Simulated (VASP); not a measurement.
# AgAu3 (Pm-3m) in VASP: a series of runs, part 2 of 2

VASP 6.6.1. Earlier steps stand in the parts before.

### 3 Single point, PBEsol (volume scaled by 0.98)

INCAR

```
SYSTEM = AgAu3
ALGO = Normal ; EDIFF = 1E-6
ENCUT = 520 ; GGA = PS
ISIF = 2 ; ISMEAR = -1
LASPH = .True. ; LCHARG = .False.
LREAL = .False. ; LWAVE = .False.
NBANDS = 30 ; NELM = 100
PREC = Accurate ; SIGMA = 0.05
```

KPOINTS

```
k-points
0
Gamma
  7 7 7
  0 0 0
```

POSCAR

```
AgAu3
1.0
    4.0939687499      0.0000000000      0.0000000000
    0.0000000000      4.0939687499      0.0000000000
    0.0000000000      0.0000000000      4.0939687499
Au Ag
3 1
Direct
    0.0000000000      0.0000000000      0.5000000000
    0.0000000000      0.5000000000      0.0000000000
    0.5000000000      0.0000000000      0.0000000000
    0.5000000000      0.5000000000      0.5000000000
```

Potentials or basis: VASP PAW PBE potentials, release 64 (Au, Ag).

Command:

```console
$ cat potpaw_PBE.64/Au/POTCAR potpaw_PBE.64/Ag/POTCAR > POTCAR
$ mpirun -np 1 vasp_std > vasp.out
```

Run time: 30 s. Hardware: 1 thread of AMD EPYC 9R45 (Zen 5), shared host; peak memory 0.15 GiB.

It converged, with:

* Free energy: -15.2440 eV
* Pressure: -2.9 GPa
* Band gap on the k mesh: zero (band 22 reaches 10.03 eV, above the bottom of band 23 at 8.66 eV)

Levels at points of the mesh, in eV from the Fermi level:
```tsv
k point	band 20	band 21	band 22	band 23	band 24	band 25
(0.00, 0.00, 0.00)	-1.48	-1.48	1.28	1.28	1.28	5.57
```

Caveat: the cell differs from its parent crystal (volume scaled by 0.98); the PAW data sets were made with another functional, which shifts forces and pressure a little; spin-orbit coupling is left out, which moves the levels of the heavy elements.

### 4 Single point, PBEsol

This run uses another cell than the first one, of 17.50 Å³/atom, 1.042 times its volume.

INCAR

```
PREC = Accurate
ENCUT = 520
EDIFF = 1E-6
ISMEAR = -1
SIGMA = 0.05
LREAL = False
LASPH = True
NELM = 80
ALGO = Normal
ISIF = 2
LWAVE = False
LCHARG = True
GGA = PS
LELF = True
LVHAR = True
NBANDS = 30
```

KPOINTS

```
Automatic mesh
0
Gamma
  7 7 7
```

POSCAR

```
AgAu3
1.0
    4.1216315400      0.0000000000      0.0000000000
    0.0000000000      4.1216315400      0.0000000000
    0.0000000000      0.0000000000      4.1216315400
Au Ag
3 1
Direct
    0.0000000000      0.0000000000      0.5000000000
    0.0000000000      0.5000000000      0.0000000000
    0.5000000000      0.0000000000      0.0000000000
    0.5000000000      0.5000000000      0.5000000000
```

Potentials or basis: VASP PAW PBE potentials, release 64 (Au, Ag).

Command:

```console
$ cat potpaw_PBE.64/Au/POTCAR potpaw_PBE.64/Ag/POTCAR > POTCAR
$ mpirun -np 1 vasp_std > vasp.out
```

OUTCAR:

```text
PREC = Accurate
   ENCUT = 520
   EDIFF = 1E-6
   ISMEAR = -1
   LREAL = False
   LASPH = True
   NELM = 80
   ISIF = 2
   GGA = PS

 ion  position               nearest neighbor table
   1  0.000  0.000  0.500-   2 2.91   3 2.91   4 2.91   2 2.91   3 2.91   2 2.91   4 2.91   2 2.91
                             3 2.91   4 2.91   3 2.91   4 2.91
   2  0.000  0.500  0.000-   1 2.91   3 2.91   4 2.91   1 2.91   4 2.91   1 2.91   3 2.91   1 2.91
                             3 2.91   4 2.91   4 2.91   3 2.91
   3  0.500  0.000  0.000-   1 2.91   2 2.91   4 2.91   1 2.91   4 2.91   2 2.91   4 2.91   4 2.91
[... 857 lines left out ...]
  --------------------------------------------------------------------------------------
  -------------------------------------------------------------------------------------
  Total       -2.4450225     -2.4450225     -2.4450225     -0.0000000     -0.0000000      0.0000000
  in kB      -55.9481770    -55.9481770    -55.9481770     -0.0000000     -0.0000000      0.0000000
  external PRESSURE =     -55.9481770 kB  Pullay stress =       0.0000000 kB

 VOLUME and BASIS-vectors are now :
 -----------------------------------------------------------------------------
  energy-cutoff  :      520.00
  volume of cell :       70.02
      direct lattice vectors                 reciprocal lattice vectors
     4.121631540  0.000000000  0.000000000     0.242622367  0.000000000  0.000000000
     0.000000000  4.121631540  0.000000000     0.000000000  0.242622367  0.000000000
     0.000000000  0.000000000  4.121631540     0.000000000  0.000000000  0.242622367

 POSITION                                       TOTAL-FORCE (eV/Angst)
 -----------------------------------------------------------------------------------
      0.00000      0.00000      2.06082         0.000000      0.000000      0.000000
      0.00000      2.06082      0.00000         0.000000      0.000000      0.000000
      2.06082      0.00000      0.00000         0.000000      0.000000      0.000000
      2.06082      2.06082      2.06082         0.000000      0.000000      0.000000
 -----------------------------------------------------------------------------------
    total drift:                                0.000000      0.000000     -0.000000

  FREE ENERGIE OF THE ION-ELECTRON SYSTEM (eV)
  ---------------------------------------------------
  free  energy   TOTEN  =       -15.2073956234 eV

  energy  without entropy=      -15.1921472152  energy(sigma->0) =      -15.19977142
```

stdout:

```text
POSCAR found type information on POSCAR AuAg
 POSCAR found :  2 types and       4 ions
 scaLAPACK will be used
 -----------------------------------------------------------------------------
|                                                                             |
|                                                                             |
|     You enforced a specific xc type in the INCAR file but a different       |
|     I HOPE YOU KNOW WHAT YOU ARE DOING!                                     |
|                                                                             |
 -----------------------------------------------------------------------------

 LDA part: xc-table for (Slater+PW92), standard interpolation
 POSCAR, INCAR and KPOINTS ok, starting setup
 FFT: planning ... GRIDC
 FFT: planning ... GRID_SOFT
 FFT: planning ... GRID
 WAVECAR not read
 entering main loop
```

Wall time 39 s (1 thread of AMD EPYC 9R45 (Zen 5), shared host); peak memory 0.16 GiB.

Results:

```
Free energy            : -15.2074 eV
Pressure               : -5.6 GPa
Band gap on the k mesh : zero (band 22 reaches 9.76 eV, above the bottom of band 23 at 8.33 eV)
```

Caveat: the PAW data sets were made with another functional, which shifts forces and pressure a little; spin-orbit coupling is left out, which moves the levels of the heavy elements.

### 5 Summary

```tsv
cell	gap on the mesh (eV)	pressure (GPa)
a = 4.066 Å, 4 atoms	none	0.2
a = 4.094 Å, 4 atoms	none	-2.9
a = 4.122 Å, 4 atoms	none	-5.6
```

Alike in all rows: task single point; level PBEsol; potentials or basis VASP PAW PBE potentials, release 64 (Au, Ag); no spin polarisation; k mesh 7 × 7 × 7; cutoff (eV) 520; smearing fermi-dirac 0.05 eV.

Caveats: the PAW data sets were made with another functional, which shifts forces and pressure a little; spin-orbit coupling is left out, which moves the levels of the heavy elements.

Absolute energies hang on the potentials; compare differences alone.
